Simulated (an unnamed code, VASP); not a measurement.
# HfO2: VASP beside the unnamed code

Wanted: the spread between two codes on one cell, functional and k mesh. The cell is taken from a series of runs on this material, whose earlier steps may have relaxed, scaled, displaced or heated it; both programs get it as it stands.

Calculated with the unnamed code; plane waves, with VASP 6.6.1 beside it; PBEsol.

## Step 1: The starting structure

The structure is tetragonal, space group I4/mmm (No. 139). Conventional cell: a = 3.546 Å, b = 3.546 Å, c = 5.246 Å, α = 90.00°, β = 90.00°, γ = 90.00°. O has 4 Hf at 2.21 Å nearest. Nearest to Hf lie 8 O at 2.21 Å. Farther neighbours and most contacts between anions are not listed.

## Step 2: VASP: zone-centre phonons, PBEsol

Second derivatives magnify differences that forces hide, and they need a tight electronic threshold.

Lines of VASP's logs that name or quote its potential files are left out.

INCAR reads:

```
SYSTEM = HfO2
PREC = Accurate
ENCUT = 600
EDIFF = 1E-08
NELM = 120
ISMEAR = 0
SIGMA = 0.01
LREAL = .FALSE.
ALGO = Normal
GGA = PS
NBANDS = 17
LASPH = .TRUE.
LORBIT = 11
LWAVE = .FALSE.
LCHARG = .FALSE.
ISIF = 2
IBRION = 8
LEPSILON = .TRUE.
GGA_COMPAT = .FALSE.
EFERMI = MIDGAP
KPAR = 2
```

POSCAR reads:

```
HfO2
1.0
    0.0000000000      2.5076931073      2.6231446305
    2.5076931073      0.0000000000      2.6231446305
    2.5076931073      2.5076931073      0.0000000000
O Hf
2 1
Direct
    0.2500000000      0.2500000000      0.2500000000
    0.7500000000      0.7500000000      0.7500000000
    0.0000000000      0.0000000000      0.0000000000
```

KPOINTS reads:

```
Automatic mesh
0
Gamma
8 8 8
0 0 0
```

The projector-augmented-wave data sets are O and Hf_pv (PBE family, release 64).

Launch:

```console
$ mpirun -np 2 vasp_std
```

Numbers of over 12 decimals in the logs are rounded to 6 here.

The log of the run:

```text
[banner, memory and clock lines left out]
running    2 mpi-ranks, on    1 nodes
 distrk:  each k-point on    1 cores,    2 groups
 distr:  one band on    1 cores,    1 groups

 POSCAR found type information on POSCAR O Hf
 POSCAR found :  2 types and       3 ions
|                                                                             |
|               ----> ADVICE to this user running VASP <----                  |
|                                                                             |
|     You enforced a specific xc type in the INCAR file but a different       |
|     [... a line on the potential file left out ...]
|     I HOPE YOU KNOW WHAT YOU ARE DOING!                                     |
|                                                                             |

 LDA part: xc-table for (Slater+PW92), standard interpolation
 POSCAR, INCAR and KPOINTS ok, starting setup
 FFT: planning ... GRIDC
 FFT: planning ... GRID_SOFT
 FFT: planning ... GRID
 WAVECAR not read
 entering main loop
       N       E                     dE             d eps       ncg     rms          rms(c)
DAV:   1     0.102669706199E+03    0.10267E+03   -0.13825E+04  2006   0.143E+03
DAV:   2    -0.326394603845E+02   -0.13531E+03   -0.13158E+03  2710   0.316E+02
DAV:   3    -0.368093280258E+02   -0.41699E+01   -0.41599E+01  2308   0.505E+01
DAV:   4    -0.368332836560E+02   -0.23956E-01   -0.23951E-01  2649   0.427E+00
DAV:   5    -0.368334375272E+02   -0.15387E-03   -0.15386E-03  2398   0.312E-01    0.477E+01
DAV:   6    -0.317251889415E+02    0.51082E+01   -0.21093E+01  2073   0.322E+01    0.414E+01
DAV:   7    -0.315881970399E+02    0.13699E+00   -0.72420E-01  2272   0.721E+00    0.284E+01
DAV:   8    -0.315532236807E+02    0.34973E-01   -0.28404E-01  2052   0.500E+00    0.811E+00
DAV:   9    -0.315333213637E+02    0.19902E-01   -0.57593E-02  2097   0.212E+00    0.247E+00
DAV:  10    -0.315332526323E+02    0.68731E-04   -0.31929E-03  2381   0.436E-01    0.125E-01
DAV:  11    -0.315332408015E+02    0.11831E-04   -0.16358E-04  2311   0.105E-01    0.161E-01
DAV:  12    -0.315332458844E+02   -0.50829E-05   -0.26386E-05  2227   0.372E-02    0.321E-02
DAV:  13    -0.315332463487E+02   -0.46428E-06   -0.73585E-07  2513   0.729E-03    0.837E-03
DAV:  14    -0.315332464371E+02   -0.88387E-07   -0.64413E-08  2215   0.200E-03    0.205E-03
DAV:  15    -0.315332464223E+02    0.14745E-07   -0.41470E-09  1559   0.474E-04    0.432E-04
DAV:  16    -0.315332464197E+02    0.25766E-08   -0.41857E-10  1066   0.161E-04
   1 F= -.31533246E+02 E0= -.31533246E+02  d E =0.000000E+00
 Linear response reoptimize wavefunctions to high precision
DAV:   1    -0.315332464208E+02   -0.10596E-08   -0.64422E-11  1162   0.672E-05
DAV:   2    -0.315332464208E+02    0.25011E-11   -0.62340E-12  1044   0.209E-05
 Linear response G [H, r] |phi>, progress :
  Direction:   1
       N       E                     dE             d eps       ncg     rms
RMM:   1    -0.903441080768E+02   -0.90344E+02    0.69643E+02  2935   0.188E+02
RMM:   2    -0.901190866631E+02    0.22502E+00   -0.18549E+01  3227   0.290E+01
RMM:   3    -0.901513634845E+02   -0.32277E-01   -0.93719E-01  4007   0.398E+00
RMM:   4    -0.901574425570E+02   -0.60791E-02   -0.56400E-02  4099   0.894E-01
RMM:   5    -0.901583745267E+02   -0.93197E-03   -0.54998E-03  4165   0.207E-01
RMM:   6    -0.901584258139E+02   -0.51287E-04   -0.44931E-04  4134   0.491E-02
RMM:   7    -0.901584294550E+02   -0.36411E-05   -0.10486E-05  4095   0.124E-02
RMM:   8    -0.901584294651E+02   -0.10111E-07    0.41130E-04  3765   0.348E-03
RMM:   9    -0.901584294106E+02    0.54491E-07    0.18182E-04  3477   0.127E-03
RMM:  10    -0.901584293861E+02    0.24538E-07    0.15483E-04  3267   0.647E-04
RMM:  11    -0.901584293617E+02    0.24321E-07    0.67056E-05  2806   0.472E-04
RMM:  12    -0.901584294172E+02   -0.55457E-07    0.98903E-06  2421   0.423E-04
RMM:  13    -0.901584294899E+02   -0.72747E-07   -0.25383E-05  2285   0.406E-04
RMM:  14    -0.901584294579E+02    0.32059E-07   -0.37110E-05  2228   0.400E-04
RMM:  15    -0.901584294847E+02   -0.26804E-07   -0.50935E-05  2162   0.399E-04
 Linear response G [H, r] |phi>, progress :
  Direction:   2
       N       E                     dE             d eps       ncg     rms
RMM:   1    -0.882032504143E+02   -0.88203E+02    0.67097E+02  2941   0.185E+02
RMM:   2    -0.883569539033E+02   -0.15370E+00   -0.17208E+01  3224   0.280E+01
RMM:   3    -0.883813055967E+02   -0.24352E-01   -0.84070E-01  4021   0.389E+00
RMM:   4    -0.883844021071E+02   -0.30965E-02   -0.52443E-02  4084   0.845E-01
RMM:   5    -0.883849109607E+02   -0.50885E-03   -0.47373E-03  4161   0.205E-01
RMM:   6    -0.883849545812E+02   -0.43620E-04   -0.41960E-04  4106   0.490E-02
RMM:   7    -0.883849555297E+02   -0.94847E-06   -0.62146E-06  4076   0.120E-02
[...]
RMM:  13    -0.411221723160E+00    0.53798E-07    0.51837E-10  1924   0.468E-05    0.662E-07
 change of polarisation eV/A/(eV/A) component  1 :     0.776     0.007    -0.008
 dielectric tensor                  component  1 :     5.258     0.038    -0.044
 Linear response to external field, progress :
  Direction:   2
       N       E                     dE             d eps       ncg     rms          rms(c)
RMM:   1    -0.395062896019E+00   -0.39506E+00   -0.16847E+00  6761   0.388E+00
[...]
RMM:   2    -0.362877037908E+00    0.11006E-01   -0.10636E-02  7859   0.669E-01    0.631E-01
RMM:   3    -0.364216660413E+00   -0.13396E-02   -0.79626E-04  7568   0.172E-01    0.387E-01
RMM:   4    -0.366334304142E+00   -0.21176E-02   -0.64011E-04  7578   0.167E-01    0.408E-02
RMM:   5    -0.366084570814E+00    0.24973E-03   -0.32498E-05  8498   0.332E-02    0.269E-02
RMM:   6    -0.366058046874E+00    0.26524E-04   -0.15284E-06  9215   0.605E-03    0.251E-02
RMM:   7    -0.366055533160E+00    0.25137E-05   -0.87839E-08  9159   0.149E-03    0.155E-02
RMM:   8    -0.366053399233E+00    0.21339E-05   -0.12358E-07  8698   0.311E-03    0.102E-02
RMM:   9    -0.366056490945E+00   -0.30917E-05   -0.58879E-09  8990   0.471E-04    0.401E-03
RMM:  10    -0.366057080308E+00   -0.58936E-06   -0.39323E-09  9708   0.137E-04    0.213E-04
RMM:  11    -0.366056886154E+00    0.19415E-06   -0.71078E-09  9249   0.760E-05    0.985E-04
RMM:  12    -0.366056843520E+00    0.42634E-07   -0.13224E-08 10187   0.341E-05    0.206E-04
RMM:  13    -0.366056841836E+00    0.16848E-08   -0.21868E-08  9697   0.214E-05    0.220E-05
 first order change of Fermi-energy  -0.90435E-04
 force on displaced ion       1 direction 1 : -10.774   0.000  -0.000
 Born effective charge ion    1 direction 1 :  -2.706   0.000   0.000
 Linear response progress:
  Degree of freedom:   2/  4
       N       E                     dE             d eps       ncg     rms          rms(c)
RMM:   1    -0.373787140700E+00   -0.37379E+00    0.23976E-01  6868   0.375E+00
RMM:   2    -0.362665447258E+00    0.11122E-01   -0.11222E-02  4996   0.682E-01    0.676E-01
RMM:   3    -0.363953081130E+00   -0.12876E-02   -0.88794E-04  4740   0.183E-01    0.410E-01
RMM:   4    -0.366065306829E+00   -0.21122E-02   -0.72428E-04  4803   0.177E-01    0.452E-02
RMM:   5    -0.365812330345E+00    0.25298E-03   -0.34163E-05  5401   0.344E-02    0.276E-02
RMM:   6    -0.365778176375E+00    0.34154E-04   -0.15747E-06  5751   0.612E-03    0.251E-02
RMM:   7    -0.365773595326E+00    0.45810E-05   -0.90362E-08  5660   0.159E-03    0.148E-02
RMM:   8    -0.365767043585E+00    0.65517E-05   -0.92102E-08  5477   0.271E-03    0.780E-03
RMM:   9    -0.365769879735E+00   -0.28362E-05   -0.34890E-09  5652   0.398E-04    0.316E-03
RMM:  10    -0.365770313820E+00   -0.43408E-06   -0.28849E-10  6007   0.107E-04    0.206E-04
RMM:  11    -0.365770178069E+00    0.13575E-06    0.62774E-09  5971   0.651E-05    0.878E-04
RMM:  12    -0.365770146445E+00    0.31624E-07   -0.56049E-09  6209   0.291E-05    0.231E-04
RMM:  13    -0.365770156044E+00   -0.95982E-08   -0.96566E-09  6093   0.184E-05    0.129E-05
 first order change of Fermi-energy   0.11275E-03
 force on displaced ion       1 direction 3 :   0.000   0.000  -8.164
 Born effective charge ion    1 direction 3 :   0.000   0.000  -2.873
 Linear response progress:
  Degree of freedom:   3/  4
       N       E                     dE             d eps       ncg     rms          rms(c)
RMM:   1    -0.233474608750E+00   -0.23347E+00    0.21464E+00  3949   0.964E+00
RMM:   2    -0.227407478592E+00    0.60671E-02   -0.28529E-02  4871   0.115E+00    0.724E-01
RMM:   3    -0.226538991826E+00    0.86849E-03   -0.96788E-04  5870   0.156E-01    0.379E-01
RMM:   4    -0.225860220618E+00    0.67877E-03   -0.11506E-04  6393   0.657E-02    0.179E-01
RMM:   5    -0.225448331237E+00    0.41189E-03   -0.22782E-05  6318   0.349E-02    0.166E-02
RMM:   6    -0.225460369507E+00   -0.12038E-04   -0.29652E-06  6602   0.991E-03    0.150E-02
RMM:   7    -0.225464230874E+00   -0.38614E-05   -0.41063E-07  7184   0.256E-03    0.109E-02
RMM:   8    -0.225460138067E+00    0.40928E-05   -0.51321E-06  6187   0.124E-03    0.123E-03
RMM:   9    -0.225459602108E+00    0.53596E-06   -0.52443E-06  7400   0.412E-04    0.414E-04
RMM:  10    -0.225460064322E+00   -0.46221E-06   -0.33110E-06  6722   0.166E-04    0.939E-05
RMM:  11    -0.225460110847E+00   -0.46525E-07   -0.16541E-06  7105   0.767E-05    0.120E-04
RMM:  12    -0.225460116000E+00   -0.51526E-08   -0.88926E-07  7346   0.440E-05    0.453E-05
RMM:  13    -0.225460130349E+00   -0.14350E-07   -0.45172E-07  6644   0.305E-05    0.171E-05
RMM:  14    -0.225460133125E+00   -0.27758E-08   -0.24077E-07  5523   0.239E-05    0.997E-06
RMM:  15    -0.225460134999E+00   -0.18743E-08   -0.12663E-07  4766   0.210E-05    0.232E-06
RMM:  16    -0.225460135571E+00   -0.57172E-09   -0.68176E-08  4385   0.196E-05    0.865E-07
 first order change of Fermi-energy   0.10036E-03
 force on displaced ion       3 direction 1 :  -4.106   0.000   0.000
 Born effective charge ion    3 direction 1 :   5.411   0.000   0.000
 Linear response progress:
  Degree of freedom:   4/  4
       N       E                     dE             d eps       ncg     rms          rms(c)
RMM:   1    -0.233168366661E+00   -0.23317E+00    0.21972E+00  2504   0.967E+00
RMM:   2    -0.226949625117E+00    0.62187E-02   -0.28646E-02  3017   0.115E+00    0.788E-01
RMM:   3    -0.226033593673E+00    0.91603E-03   -0.98549E-04  3585   0.160E-01    0.426E-01
RMM:   4    -0.225307492334E+00    0.72610E-03   -0.12818E-04  3845   0.709E-02    0.187E-01
RMM:   5    -0.224926497078E+00    0.38100E-03   -0.21121E-05  3918   0.330E-02    0.193E-02
RMM:   6    -0.224940686339E+00   -0.14189E-04   -0.29315E-06  3994   0.985E-03    0.155E-02
RMM:   7    -0.224944217018E+00   -0.35307E-05   -0.60584E-07  4397   0.250E-03    0.113E-02
RMM:   8    -0.224939950701E+00    0.42663E-05   -0.61676E-06  3779   0.118E-03    0.114E-03
RMM:   9    -0.224939413511E+00    0.53719E-06   -0.50839E-06  4473   0.391E-04    0.427E-04
RMM:  10    -0.224939818444E+00   -0.40493E-06   -0.28097E-06  4078   0.157E-04    0.563E-05
RMM:  11    -0.224939861014E+00   -0.42571E-07   -0.13556E-06  4269   0.710E-05    0.103E-04
RMM:  12    -0.224939871716E+00   -0.10701E-07   -0.77452E-07  4459   0.392E-05    0.312E-05
RMM:  13    -0.224939888638E+00   -0.16923E-07   -0.42943E-07  3891   0.267E-05    0.182E-05
RMM:  14    -0.224939891875E+00   -0.32371E-08   -0.23791E-07  3169   0.206E-05    0.841E-06
RMM:  15    -0.224939895383E+00   -0.35079E-08   -0.12740E-07  2838   0.180E-05    0.505E-07
RMM:  16    -0.224939895730E+00   -0.34630E-09   -0.81711E-08  2517   0.167E-05    0.292E-07
 first order change of Fermi-energy  -0.10010E-03
 force on displaced ion       3 direction 3 :   0.000   0.000  -3.391
 Born effective charge ion    3 direction 3 :   0.000   0.000   5.746
 Born effective charges drift removed
 Linear response finished
```

[end of part 1 of 2]

[Lines on the potential files, build, host, timing and source positions are cut from VASP's logs without a mark.]

[Logs are printed without paths, hosts, clocks, repeated set-up lines and the standing remarks that a program may print on its own settings, such as how far it seeks lower states.]

[Hosts, paths, dates, database ids (printed as entryN), source tags and the programs' standing remarks are cut or masked in the printed files.]

[VASP runs that did not converge can be left out without a line of their own.]
